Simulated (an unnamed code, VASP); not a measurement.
# AlAs in two plane-wave programs, part 2 of 2

Wanted: the spread between two codes on one cell, functional and k mesh. The cell is taken from a series of runs on this material, whose earlier steps may have relaxed, scaled, displaced or heated it; both programs get it as it stands.

VASP 6.6.1 and the unnamed code.

So far: Starting point; VASP: zone-centre phonons, LDA.

### Step 3. The unnamed code: zone-centre phonons, LDA

Level of this step: the unnamed code beside VASP: Kohn-Sham DFT, plane waves, LDA (unnamed code).

The unnamed code runs on its PAW soft_1 files.

The same cell, functional (in two slightly different forms) and mesh now go to the unnamed code, which takes its cutoff from its data sets.

input.yaml reads:

```yaml
crystal:
  lattice:
    - [-0.0849698994, 2.8138999155, 2.8138999155]
    - [2.8138999155, -0.0849698994, 2.8138999155]
    - [2.8138999155, 2.8138999155, -0.0849698994]
  atoms:
    - { symbol: Al, position: [0.0021785034, 0.0021785034, 0.0021785034] }
    - { symbol: As, position: [0.7478214966, 0.7478214966, 0.7478214966] }
kpoints:
  mp_grid: { grid: [12, 12, 12] }
hamiltonian:
  xc: lda
  pseudopotentials: { kind: paw, paw: { folder: soft_1 }, xc_functional: pbe }
scf:
  occupations: { method: fixed }
output:
  eigenvalues: true
phonons:
  method: dfpt
  dielectric: true
  rigid_motions: translations
```

Run with:

```console
> dft run input.yaml --threads 4 --pin off --max-ram 10240MiB --backend cpu --events-out ev --progress --plain --runs-dir out
```

Numbers of over 12 decimals in the logs are rounded to 6 here.

What it wrote:

```text
Engine: dft, x86_64-unknown-linux-gnu
Pseudopotentials: kind: paw
Pseudopotential: Al, paw, valence charge 3, recommended cutoff 420 eV (normal), soft_1/Al.paw
Pseudopotential: As, paw, valence charge 15, recommended cutoff 420 eV (normal), soft_1/As.paw
Functional definition: SPW92
  exchange = slater_x
  correlation = pw_c
Crystal: 2 atoms, lattice volume = 46.579 Å³
Basis set: ecut = 420 eV, 911 PW (Γ), exchange–correlation on 54×54×54 points (8 copies of the dense FFT grid, shifted against one another)
Bands: 13, of which v1, the nominal top of the filled ones, is band 9 counted from 1 (8 counted from 0)
Symmetry: 6 space group operations
k-points: 476 of 1728 (irreducible under 2 space group operations, time reversal used)
Non-local potential: Al, projectors of the file, l = 0: 2, l = 1: 2, l = 2: 1
Non-local potential: As, projectors of the file, l = 0: 2, l = 1: 2, l = 2: 3, l = 3: 1
PAW form: soft (Blöchl's): semilocal exchange-correlation on the pseudo side does not see the compensation charge
PAW frozen core: Al, regenerated for the run's functional, and the local potential with it (the file was generated under x = pbe(κ = 0.804, μ = 0.219515), c = pbe(β = 0.066725))
PAW frozen core: As, regenerated for the run's functional, and the local potential with it (the file was generated under x = pbe(κ = 0.804, μ = 0.219515), c = pbe(β = 0.066725))
PAW one-centre angular grid: Al, 110 points (default); XC on 64 Gauss nodes
PAW one-centre angular grid: As, 590 points (default); XC on 64 Gauss nodes
Initial density: superposition of atomic densities (chi_scale 0.1, normalization cell, long waves kept (reshape's long-wave potential 0.00 eV rms))
Initial wavefunctions: pseudopotential atomic-orbital guess
Functional: x = slater, c = lda
SCF iter   1: F=—  HF=-5287.705190 eV  |F-HF|=—  |Δ(HF+E_count)|=         —  Δρ=3.61e-2  dr2=7.44e-1  ethr=3.10e-3  ⟨swp⟩=4.7  Hψ=31979  notcnv=0  defer=844
preconditioner: auto → none  [insulator: Δε(μ)=1.709 eV  Ē_g=9.970 eV  n_scr=14 (ndim 8)  ℏωp=15.4 eV  f_vac=0.000  ε∞_Penn≈3.4]
SCF iter   2: F=—  HF=-5287.483557 eV  |F-HF|=—  |Δ(HF+E_count)|=   2.22e-1  Δρ=1.52e-2  dr2=8.08e-2  ethr=3.10e-3  ⟨swp⟩=2.1  Hψ=11427  notcnv=0  defer=838
SCF iter   3: F=—  HF=-5287.460267 eV  |F-HF|=—  |Δ(HF+E_count)|=   2.33e-2  Δρ=4.29e-3  dr2=8.98e-3  ethr=4.49e-4  ⟨swp⟩=2.9  Hψ=11483  notcnv=0  defer=901
SCF iter   4: F=—  HF=-5287.456779 eV  |F-HF|=—  |Δ(HF+E_count)|=   3.49e-3  Δρ=8.77e-4  dr2=2.04e-4  ethr=4.99e-5  ⟨swp⟩=2.1  Hψ=11318  notcnv=0  defer=943
SCF iter   5: F=—  HF=-5287.456737 eV  |F-HF|=—  |Δ(HF+E_count)|=   4.16e-5  Δρ=1.71e-4  dr2=5.30e-6  ethr=1.14e-6  ⟨swp⟩=3.0  Hψ=9529  notcnv=0  defer=945
SCF iter   6: F=—  HF=-5287.456737 eV  |F-HF|=—  |Δ(HF+E_count)|=   2.75e-7  Δρ=2.02e-5  dr2=6.88e-8  ethr=2.94e-8  ⟨swp⟩=2.0  Hψ=10268  notcnv=0
SCF iter   7: F=—  HF=-5287.456737 eV  |F-HF|=—  |Δ(HF+E_count)|=   6.39e-8  Δρ=1.15e-6  dr2=5.04e-10  ethr=3.82e-10  ⟨swp⟩=2.5  Hψ=10328  notcnv=0
SCF iter   8: F=-5287.456737 eV  HF=-5287.456737 eV  |F-HF|=1.73e-11  |Δ(HF+E_count)|=  3.27e-10  Δρ=2.53e-7  dr2=2.66e-11  ethr=1.00e-12  ⟨swp⟩=8.0  Hψ=37123  notcnv=0
SCF 1 converged in 8 iterations: F = -5287.456737 eV  dr2 = 2.66e-11
  greatest PAW one-centre occupation: 0.999 electrons in one spin orbital (limit 2), on the As atom at site 1 (counted from 0), in its partial waves of l = 2
NSCF: frozen V_eff on 5 k-points
DFPT response loops at Γ: preconditioner auto → none (the input reference at scf.mixing.eps_inf says where Resta's filter doesn't serve); β = 0.50; Broyden in place of MSR1
── the response to a field inside a basis, on 12×12×12 k-points: an SCF that follows is theirs, and a resumed run solves both again ──
Bands: 10, of which v1, the nominal top of the filled ones, is band 9 counted from 1 (8 counted from 0)
k-points: 182 of 1728 (time reversal used)
Initial density: handed on by an earlier stage of this run
Initial wavefunctions: pseudopotential atomic-orbital guess (no wavefunctions were taken with the density)
Eigensolver: Dense (182 Hₖ)
SCF iter   1: F=—  HF=-5287.455584 eV  |F-HF|=—  |Δ(HF+E_count)|=         —  Δρ=7.62e-5  dr2=9.72e-7  ethr=1.00e-1
preconditioner: auto → none  [insulator: Δε(μ)=1.299 eV  Ē_g=7.506 eV  n_scr=14 (ndim 8)  ℏωp=15.4 eV  f_vac=0.003  ε∞_Penn≈5.2]
SCF iter   2: F=—  HF=-5287.455584 eV  |F-HF|=—  |Δ(HF+E_count)|=   3.38e-8  Δρ=4.17e-5  dr2=3.29e-7  ethr=5.40e-9
SCF iter   3: F=-5287.455584 eV  HF=-5287.455584 eV  |F-HF|=3.94e-8  |Δ(HF+E_count)|=   1.12e-7  Δρ=9.01e-6  dr2=3.19e-8  ethr=1.83e-9
SCF 1 converged in 3 iterations: F = -5287.455584 eV  dr2 = 3.19e-8
DFPT response loops at Γ: mixed as the last ones told, above
WARN: field response: ε∞ stands inside a basis, on 12×12×12 points; the force constants stand on the 12×12×12 k-mesh, whose period is 12.51 times the interband length at k = (0.0000, 0.0000, 0.0000), direct gap 1.365 eV, under 14: take them and everything formed from them as unconverged, and compare with a denser kpoints.mp_grid
SCF converged after 8 iterations
Free energy (F): -5287.456737 eV
Harris-Foulkes:  -5287.456737 eV  (|F-HF|=1.73e-11)
Internal energy: -5287.456737 eV  (E = F + TS)
E sigma→0 (E₀):  -5287.456737 eV
Fermi energy:    5.797853 eV
--- Per-component energies (eV) ---
  E_band       = -281.712776
  E_kinetic    = 120.530178
  E_local      = -2407.997717  (includes V_loc(G=0)·N_el)
  E_nonlocal   = -379.066658
  E_hartree    = 1305.135472
  E_xc         = -107.357323
  E_vxc        = -103.181785  (∫ρ·V_xc dr)
  E_paw        = -2377.566881  (= ΣΔE_a)
  E_vpaw       = -122.267578  (= ΣTr[D̂ρ^β])
  E_aug_tail   = -0.000010  (compensation charges beyond the density's cutoff)
  E_ewald      = -1443.264746
  E_core_change = 2.130946  (= ΣΔE_core)
  E_smearing   = -0.000000  (= −TS)
  E_closure    = 0.000000  (closes the sum)
  Σ components = -5287.456737   (vs F -5287.456737, Δ=0.00e0)
--- Band table (eV; the first three rows and the last of 476) ---
  k-point 0: bands = [... 5 lower, -6.1782, 5.4796, 5.4796, 5.7979, 7.1624, 9.6474, 9.6474, 10.2148]
  k-point 1: bands = [... 5 lower, -6.1142, 4.6842, 5.4153, 5.6945, 7.7684, 9.7782, 9.7819, 10.2972]
  k-point 2: bands = [... 5 lower, -5.9283, 3.3933, 5.2575, 5.5039, 8.1633, 10.0780, 10.3187, 10.6762]
  k-point 475: bands = [... 5 lower, -4.7030, 0.2209, 4.5856, 4.5856, 7.1362, 9.9966, 9.9966, 12.8704]
--- Phonons (Γ-DFPT): 2 representative perturbations + reference, on 476 of 1728 k-points (Σ response iterations 6) ---
  k mesh reduced under 2 symmetry operations, with k and −k counted as one. Each operation leaves every solved perturbation unchanged. A smaller set is not considered because the run solves the response to a homogeneous field
  ASR residual: 7.043e-5 → 0.000e0 eV/Å²; symmetrization residual: 2.510e-6 eV/Å²
  ASR residual per site (eV/Å²): 2.70e-5 7.04e-5
  Γ frequencies (cm⁻¹): 0.00 0.00 0.00 334.98 334.98 348.92
  ε∞ (high-frequency dielectric tensor):
        9.810678    -0.145794    -0.145794
       -0.145794     9.810678    -0.145794
       -0.145794    -0.145794     9.810678
  ε⁰ (static dielectric tensor: ions relaxed, cell fixed):
       12.029191    -0.316937    -0.316937
       -0.316937    12.029191    -0.316937
       -0.316937    -0.316937    12.029191
  ε⁰ − ε∞ (ionic part):
        2.218513    -0.171143    -0.171143
       -0.171143     2.218513    -0.171143
       -0.171143    -0.171143     2.218513
  softest optical mode at Γ: 334.98 cm⁻¹; the repairs (sum rule, projections) moved no ω² at Γ by more than (0.75 cm⁻¹)²
  Born effective charges Z* (e; rows j = field, columns β = displacement):
    site 0:
         2.18631   -0.05762   -0.05762
        -0.05762    2.18631   -0.05762
        -0.05762   -0.05762    2.18631
    site 1:
        -2.18631    0.05762    0.05762
         0.05762   -2.18631    0.05762
         0.05762    0.05762   -2.18631
  Z* charge neutrality: 3.396e-3 e pre-enforcement
  solved inside a basis spanned on kpoints, on 12×12×12 k-points, its susceptibility summed on 16×16×16: ε∞ is read to err by 4.3e-2, Z* by 2.1e-2 e (field_mesh: kpoints solves on kpoints); Z* is corrected for what the basis lacks
  optical modes at Γ without the LO–TO term, one row a degenerate level:
      ω (cm⁻¹)  modes    IR ((D/Å)²/amu)
        334.98      2            11.7119
        348.92      1             4.9884
  optical modes at Γ + LO–TO along q̂ = [1.0000, 0.0000, 0.0000]:
      ω (cm⁻¹)  modes    IR ((D/Å)²/amu)
        334.98      1             5.8559
        343.61      1             5.4053
        376.66      1             5.4391
  optical modes at Γ + LO–TO along q̂ = [0.0000, 1.0000, 0.0000]:
      ω (cm⁻¹)  modes    IR ((D/Å)²/amu)
        334.98      1             5.8559
        343.61      1             5.4053
        376.66      1             5.4391
  optical modes at Γ + LO–TO along q̂ = [0.0000, 0.0000, 1.0000]:
      ω (cm⁻¹)  modes    IR ((D/Å)²/amu)
        334.98      1             5.8559
        343.61      1             5.4053
        376.66      1             5.4391
```

The job ended after 86 s (4 threads of Intel Xeon at 2.50GHz (Skylake/Cascade Lake), shared host; peak memory 1.2 GiB).

### Step 4. Differences

Known differences besides the potentials themselves: the two LDA forms differ slightly; fixed occupations in the unnamed code, narrow Gaussian smearing in VASP; VASP's response is taken on the typed mesh, the unnamed code refines its own for the field response alone; the data sets hold 18 valence electrons in the unnamed code (on its PAW soft_1 files) and 8 in VASP; the cutoff is 420 eV in the unnamed code and 500 eV in VASP; VASP's log shows a relativistic correction to its local exchange, the unnamed code's none. Total energies have different zeros and are not compared.

Both answers:

| quantity | unnamed code | VASP | difference |
| --- | --- | --- | --- |
| ε∞ xx | 9.81 | 9.89 | -0.77 % |
| ε∞ yy | 9.81 | 9.89 | -0.77 % |
| ε∞ zz | 9.81 | 9.89 | -0.77 % |
| Born charge of Al1 (mean of the diagonal) (e) | 2.19 | 2.16 | +0.02 |
| Born charge of As2 (mean of the diagonal) (e) | -2.19 | -2.16 | -0.02 |
| optical mode 1 to 2 (cm⁻¹) | 335.0 | 337.3 | -0.69 % |
| optical mode 3 (cm⁻¹) | 348.9 | 351.3 | -0.68 % |

Modes are paired by rising frequency, not by their patterns, so a pair may set unlike modes beside each other; they are those without the splitting of longitudinal modes.

### Step 5. Results

- r.m.s. difference of the optical zone-centre modes, each program's sorted by frequency (zone-centre phonons, LDA): 2.3 cm⁻¹
- difference in ε∞ xx (zone-centre phonons, LDA): -0.8 %

The r.m.s. difference of the optical zone-centre modes, each program's sorted by frequency is 2.3 cm⁻¹ (zone-centre phonons, LDA). The data sets hold unlike numbers of valence electrons (18 in the unnamed code and 8 in VASP), so part of the differences may come from the potentials. Among the rows given in per cent, the largest difference of the zone-centre phonons, LDA pair is in ε∞ xx, -0.8 %. How closely two codes agree says nothing of how well the functional describes the real material.

[Lines on the potential files, build, host, timing and source positions are cut from VASP's logs without a mark.]

[Logs are printed without paths, hosts, clocks, repeated set-up lines and the standing remarks that a program may print on its own settings, such as how far it seeks lower states.]

[Hosts, paths, dates, database ids (printed as entryN), source tags and the programs' standing remarks are cut or masked in the printed files.]

[VASP runs that did not converge can be left out without a line of their own.]
